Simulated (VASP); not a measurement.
LuSF: single point with r2SCAN

The system is LuSF.

```xyz
6
Lattice="1.9573 1.1301 8.2808 -1.9573 1.1301 8.2808 0.0000 -2.2601 8.2808" Properties=species:S:1:pos:R:3 pbc="T T T"
Lu    0.0000    0.0000   12.4212
Lu    0.0000    0.0000    0.0000
S     0.0000    0.0000    9.7188
S     0.0000    0.0000   15.1236
F     0.0000    0.0000    4.4937
F     0.0000    0.0000   20.3488
```

| Property | Result |
| --- | --- |
| Program | VASP 6.6.1 |
| Task | single point |
| Functional | r2SCAN |
| Potentials or basis | VASP PAW PBE potentials, release 64 (Lu, S, F) |
| Cutoff | 520 eV |
| k mesh | 6 × 6 × 6 |
| Occupations | fermi-dirac, width 0.02 eV |
| Spin | no spin polarisation |
| Dipole correction | no |
| Further INCAR settings | ALGO = Normal; EDIFF = 1e-06; NBANDS = 47 |

The pressure is 0.3 GPa. The largest force is 0.025 eV/Å. The band gap on the k mesh is 2.74 eV (least direct gap 3.61 eV).

Forces in eV/Å, atoms in the order of the input:
```
Lu   0.000  0.000  0.000
Lu   0.000  0.000  0.000
S    0.000  0.000  0.024
S    0.000  0.000 -0.024
F    0.000  0.000  0.025
F    0.000  0.000 -0.025
```

Stress tensor (GPa, compression positive):
```
0.49 0.00 0.00
0.00 0.49 0.00
0.00 0.00 0.07
```

Levels at points of the mesh, in eV from the valence-band top:
```tsv
k point	band 35	band 36	band 37	band 38	band 39	band 40	band 41	band 42
(0.00, 0.00, 0.00)	-1.88	-0.58	0.00	0.00	3.96	4.12	4.12	4.99
(0.50, 0.00, 0.00)	-1.71	-1.58	-1.52	-0.97	3.13	4.82	5.15	5.80
(0.50, 0.50, 0.00)	-2.36	-1.66	-1.14	-0.87	2.74	4.90	4.99	6.19
(0.50, 0.50, 0.50)	-1.81	-1.70	-0.14	-0.14	4.25	4.25	4.55	5.50
```

Run time: 28 min on 1 thread of Intel(R) Xeon(R) Platinum 8559C (Emerald Rapids) (shared host), peak memory 0.73 GiB.

Caveat: the PAW data sets were made with another functional, which shifts forces and pressure a little; spin-orbit coupling is left out, which moves the levels of the heavy elements. A k mesh can miss the band edges.
